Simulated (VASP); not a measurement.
# MgAu (Pm-3m) in VASP: notebook

One crystal, MgAu, is run at these levels: PBEsol; tasks: single point, relaxation of cell and atoms.

All numbers are computed with VASP 6.6.1; they aren't measurements. Logs are shortened: lines on timing, memory, paths and dates and some standing lists are left out, and cuts for length are marked.

## Step 1: Starting point

The structure is cubic, space group Pm-3m (No. 221). Conventional cell: a = 3.259 Å, b = 3.259 Å, c = 3.259 Å, α = 90.00°, β = 90.00°, γ = 90.00°. Around Mg (site symmetry m-3m) lie 8 Au at 2.82 Å. Au (site symmetry m-3m) has 8 Mg at 2.82 Å as nearest neighbours.

The cell comes from a database or a generator and needn't be the stable form of this composition.

## Step 2: Single point, PBEsol

The input, INCAR:

```
SYSTEM = MgAu
PREC = Accurate ; ENCUT = 520
EDIFF = 1E-6 ; ISMEAR = -1
SIGMA = 0.05 ; LREAL = .FALSE.
LASPH = .TRUE. ; NELM = 80
ALGO = Normal ; ISIF = 2
LWAVE = .FALSE. ; LCHARG = .FALSE.
GGA = PS ; NBANDS = 14
```

The input, KPOINTS:

```
regular mesh
0
G
  12 12 12
  0 0 0
```

The input, POSCAR:

```
MgAu
1.0
    3.2586704135      0.0000000000      0.0000000000
    0.0000000000      3.2586704135      0.0000000000
    0.0000000000      0.0000000000      3.2586704135
Mg Au
1 1
Direct
    0.5000000000      0.5000000000      0.5000000000
    0.0000000000      0.0000000000      0.0000000000
```

Potentials or basis: VASP PAW PBE potentials, release 64 (Mg, Au).

Started as:

```
$ cat potpaw_PBE.64/Mg/POTCAR potpaw_PBE.64/Au/POTCAR > POTCAR
$ mpirun -np 1 vasp_std > vasp.out
```

OUTCAR:

```text
SYSTEM = MgAu
   PREC = Accurate
   ENCUT = 520
   EDIFF = 1E-6
   ISMEAR = -1
   LREAL = .FALSE.
   LASPH = .TRUE.
   NELM = 80
   ISIF = 2
   GGA = PS

 ion  position               nearest neighbor table
   1  0.500  0.500  0.500-   2 2.82   2 2.82   2 2.82   2 2.82   2 2.82   2 2.82   2 2.82   2 2.82

   2  0.000  0.000  0.000-   1 2.82   1 2.82   1 2.82   1 2.82   1 2.82   1 2.82   1 2.82   1 2.82

  LATTYP: Found a simple cubic cell.
 ALAT       =     3.2586704135

  Lattice vectors:

 A1 = (   3.2586704135,   0.0000000000,   0.0000000000)
 A2 = (   0.0000000000,   3.2586704135,   0.0000000000)
 A3 = (   0.0000000000,   0.0000000000,   3.2586704135)

Analysis of symmetry for initial positions (statically):
=====================================================================
 Subroutine PRICEL returns:
 Original cell was already a primitive cell.

 Routine SETGRP: Setting up the symmetry group for a
 simple cubic supercell.

 Subroutine GETGRP returns: Found 48 space group operations
 (whereof 48 operations were pure point group operations)
 out of a pool of 48 trial point group operations.

The static configuration has the point symmetry O_h .

Analysis of symmetry for dynamics (positions and initial velocities):
=====================================================================
 Subroutine PRICEL returns:
 Original cell was already a primitive cell.

 Routine SETGRP: Setting up the symmetry group for a
 simple cubic supercell.

 Subroutine GETGRP returns: Found 48 space group operations
 (whereof 48 operations were pure point group operations)
 out of a pool of 48 trial point group operations.

The dynamic configuration has the point symmetry O_h .

 Subroutine INISYM returns: Found 48 space group operations
 (whereof 48 operations are pure point group operations),
 and found     1 'primitive' translations

----------------------------------------------------------------------------------------

                                     Primitive cell

  volume of cell :      34.6036

  direct lattice vectors                    reciprocal lattice vectors
     3.258670413  0.000000000  0.000000000     0.306873624  0.000000000  0.000000000
     0.000000000  3.258670413  0.000000000     0.000000000  0.306873624  0.000000000
     0.000000000  0.000000000  3.258670413     0.000000000  0.000000000  0.306873624

  length of vectors
     3.258670413  3.258670413  3.258670413     0.306873624  0.306873624  0.306873624

[... 89 lines left out ...]
   TEBEG  =    0.0;   TEEND  =   0.0 temperature during run
   PSTRESS=    0.0 pullay stress
   NELECT =      13.0000    total number of electrons
   NUPDOWN=      -1.0000    fix difference up-down
   EMIN   =  10.00;   EMAX   =-10.00  energy-range for DOS
   EFERMI =   0.00;   METHOD = LEGACY
   ISMEAR =    -1;   SIGMA  =   0.05  broadening in eV -4-tet -1-fermi 0-gaus
   EFERMI_NEDOS =   21; number of points for ismear=-14 and -15
   IALGO  =     38    algorithm
   IMIX   =      4    mixing-type and parameters
     AMIX     =   0.40;   BMIX     =  1.00
     AMIX_MAG =   1.60;   BMIX_MAG =  1.00
  volume/ion in A,a.u.               =      17.30       116.76
  Fermi-wavevector in a.u.,A,eV,Ry     =   1.181269  2.232275 18.985525  1.395397
  Thomas-Fermi vector in A             =   2.317546
   LORBIT       =      0    0 simple, 1 ext, 2 COOP (PROOUT), +10 PAW based schemes
   GGA     = PS    functional components
   LHFCALC =     F    Hartree Fock is set to
   AEXX    =    0.0000 exact exchange contribution
   IVDW    =     0    specifies the selected vdW correction
   LEPSILON=     F    determine dielectric tensor
   LRPA    =     F    only Hartree local field effects (RPA)
 non-spin polarized calculation
  energy-cutoff  :      520.00
  volume of cell :       34.60
 maximum number of plane-waves:       952
   NGX = 13   NGY = 13   NGZ = 13

 number of electron      12.9999996 magnetization

 Free energy of the ion-electron system (eV)
  ---------------------------------------------------
  ext. energy  EPLUGINS =         0.00000000
  ---------------------------------------------------
  free energy    TOTEN  =        -6.86087599 eV

  energy without entropy =       -6.85563685  energy(sigma->0) =       -6.85825642

 E-fermi :   6.6891     XC(G=0): -11.1235

 val. band max:        6.6664019483   @ k =   0.5000   0.4167   0.2500
 cond. band min:       6.7301225595   @ k =   0.3333   0.1667   0.0833
 fundamental gap:      0.0637206112
 Fermi energy:         6.6890727700

 k-point     1 :       0.0000    0.0000    0.0000
  band No.  band energies     occupation
      1      -2.4157      2.00000
      2       0.9336      2.00000
      3       0.9336      2.00000
      4       2.7097      2.00000
      5       2.7097      2.00000
      6       2.7097      2.00000
      7      12.1565      0.00000
      8      12.1565      0.00000
      9      12.1565      0.00000
     10      15.6681      0.00000
     11      15.6681      0.00000
     12      16.9701      0.00000
     13      24.2107      0.00000
     14      24.2107      0.00000
[... 377 lines left out ...]
      1       0.5339      2.00000
      2       0.9099      2.00000
      3       2.1316      2.00000
      4       2.2686      2.00000
      5       2.4451      2.00000
      6       3.3618      2.00000
      7       5.9329      2.00000
      8       8.6264      0.00000
      9      12.1513      0.00000
     10      17.4011      0.00000
     11      17.8368      0.00000
     12      19.1208      0.00000
     13      19.6606      0.00000
     14      22.1763      0.00000

 [... further k-points ...]

------------------------ aborting loop because EDIFF is reached ----------------------------------------

  FORCE on cell =-STRESS in cart. coord.  units (eV):
  Direction    XX          YY          ZZ          XY          YZ          ZX
  --------------------------------------------------------------------------------------
  -------------------------------------------------------------------------------------
  Total       -0.0530354     -0.0530354     -0.0530354      0.0000000      0.0000000     -0.0000000
  in kB       -2.4555857     -2.4555857     -2.4555857      0.0000000      0.0000000     -0.0000000
  external PRESSURE =      -2.4555857 kB  Pullay stress =       0.0000000 kB

 VOLUME and BASIS-vectors are now :
 -----------------------------------------------------------------------------
  energy-cutoff  :      520.00
  volume of cell :       34.60
      direct lattice vectors                 reciprocal lattice vectors
     3.258670413  0.000000000  0.000000000     0.306873624  0.000000000  0.000000000
     0.000000000  3.258670413  0.000000000     0.000000000  0.306873624  0.000000000
     0.000000000  0.000000000  3.258670413     0.000000000  0.000000000  0.306873624

 POSITION                                       TOTAL-FORCE (eV/Angst)
 -----------------------------------------------------------------------------------
      1.62934      1.62934      1.62934         0.000000      0.000000      0.000000
      0.00000      0.00000      0.00000         0.000000      0.000000      0.000000
 -----------------------------------------------------------------------------------
    total drift:                                0.000000      0.000000      0.000000

  FREE ENERGIE OF THE ION-ELECTRON SYSTEM (eV)
  ---------------------------------------------------
  free  energy   TOTEN  =        -6.8608759885 eV

  energy  without entropy=       -6.8556368496  energy(sigma->0) =       -6.85825642
```

stdout:

```text
POSCAR found type information on POSCAR MgAu
 POSCAR found :  2 types and       2 ions
 scaLAPACK will be used
 -----------------------------------------------------------------------------
|                                                                             |
|                                                                             |
|     You enforced a specific xc type in the INCAR file but a different       |
|     I HOPE YOU KNOW WHAT YOU ARE DOING!                                     |
|                                                                             |
 -----------------------------------------------------------------------------

 LDA part: xc-table for (Slater+PW92), standard interpolation
 POSCAR, INCAR and KPOINTS ok, starting setup
 FFT: planning ... GRIDC
 FFT: planning ... GRID_SOFT
 FFT: planning ... GRID
 WAVECAR not read
 entering main loop
```

Wall time 14 s (1 thread of Intel Xeon Platinum 8488C (Sapphire Rapids), shared host); peak memory 0.17 GiB.

What came out:

| Quantity | Value |
| --- | --- |
| Free energy | -6.8609 eV |
| Pressure | -0.2 GPa |
| Band gap on the k mesh | none (metal or under the smearing width) |

Caveat: the PAW data sets were made with another functional, which shifts forces and pressure a little. Spin-orbit coupling is left out, which matters for the levels of Au.

## Step 3: Relaxation of cell and atoms, PBEsol

This run uses another cell than the first one, of 17.54 Å³/atom, 1.014 times its volume.

The input, INCAR:

```
SYSTEM = MgAu
PREC     = Accurate       ! precision mode
ENCUT    = 600            ! plane-wave cutoff, eV
EDIFF    = 1E-6           ! SCF threshold, eV
ISMEAR   = -1             ! smearing method
SIGMA    = 0.05           ! smearing width, eV
LREAL    = .FALSE.        ! projectors in reciprocal space
LASPH    = .TRUE.         ! aspherical terms in the spheres
NELM     = 60             ! most SCF steps
ALGO     = Normal         ! electronic algorithm
ISIF     = 3              ! what is computed and relaxed
LWAVE    = .FALSE.        ! write WAVECAR
LCHARG   = .FALSE.        ! write CHGCAR
GGA      = PS             ! functional
IBRION   = 2              ! ionic algorithm
NSW      = 80             ! ionic steps
EDIFFG   = -0.01          ! ionic threshold
```

KPOINTS is that of step 2.

The input, POSCAR:

```
MgAu
1.0
    3.2735390000      0.0000000000      0.0000000000
    0.0000000000      3.2735390000      0.0000000000
    0.0000000000      0.0000000000      3.2735390000
Mg Au
1 1
Direct
    0.5000000000      0.5000000000      0.5000000000
    0.0000000000      0.0000000000      0.0000000000
```

Potentials or basis: VASP PAW PBE potentials, release 64 (Mg, Au).

Started as:

```
$ cat potpaw_PBE.64/Mg/POTCAR potpaw_PBE.64/Au/POTCAR > POTCAR
$ mpirun -np 1 vasp_std > vasp.out
```

Wall time 37 s (1 thread of Intel Xeon Platinum 8488C (Sapphire Rapids), shared host); peak memory 0.2 GiB.

The run converged. Its results:

```yaml
Free_energy: -6.8610 eV
Relaxed_volume: 17.26 Å³/atom
Relaxed_cell: a = 3.256 Å, b = 3.256 Å, c = 3.256 Å, α = 90.00°, β = 90.00°, γ = 90.00°
Space_group_after_relaxing_to_0.05_Å: Pm-3m (No. 221)
Energy_gained_by_relaxing: 1.2 meV/atom
Ionic_steps: 3
Pressure_after_relaxing: 0.0 GPa
Band_gap_on_the_k_mesh: none (metal or under the smearing width)
```

Step by step:
```tsv
step	energy change (eV)	largest force (eV/Å)	pressure (GPa)	volume (Å³)
1	0.0000	0.0000	-1.41	35.08
2	-0.0020	0.0000	0.62	34.30
3	-0.0025	0.0000	0.04	34.53
```

Final structure:
```
Mg Au
1.0
     3.25633    0.00000    0.00000
     0.00000    3.25633    0.00000
     0.00000    0.00000    3.25633
Mg Au
1 1
Direct
  0.50000 0.50000 0.50000
  0.00000 0.00000 0.00000
```

Levels at points of the mesh, in eV from the Fermi level:
```tsv
k point	band 4	band 5	band 6	band 7	band 8	band 9
(0.00, 0.00, 0.00)	-3.98	-3.98	-3.98	5.47	5.47	5.47
(0.50, 0.00, 0.00)	-4.69	-4.24	-3.89	-2.49	7.54	8.60
(0.50, 0.50, 0.00)	-4.58	-3.25	-1.29	-1.29	-0.54	4.07
(0.50, 0.50, 0.50)	-3.21	-3.21	2.02	2.02	2.02	2.60
```

Caveat: the PAW data sets were made with another functional, which shifts forces and pressure a little. The run has no spin-orbit coupling, so splittings on Au are missing.
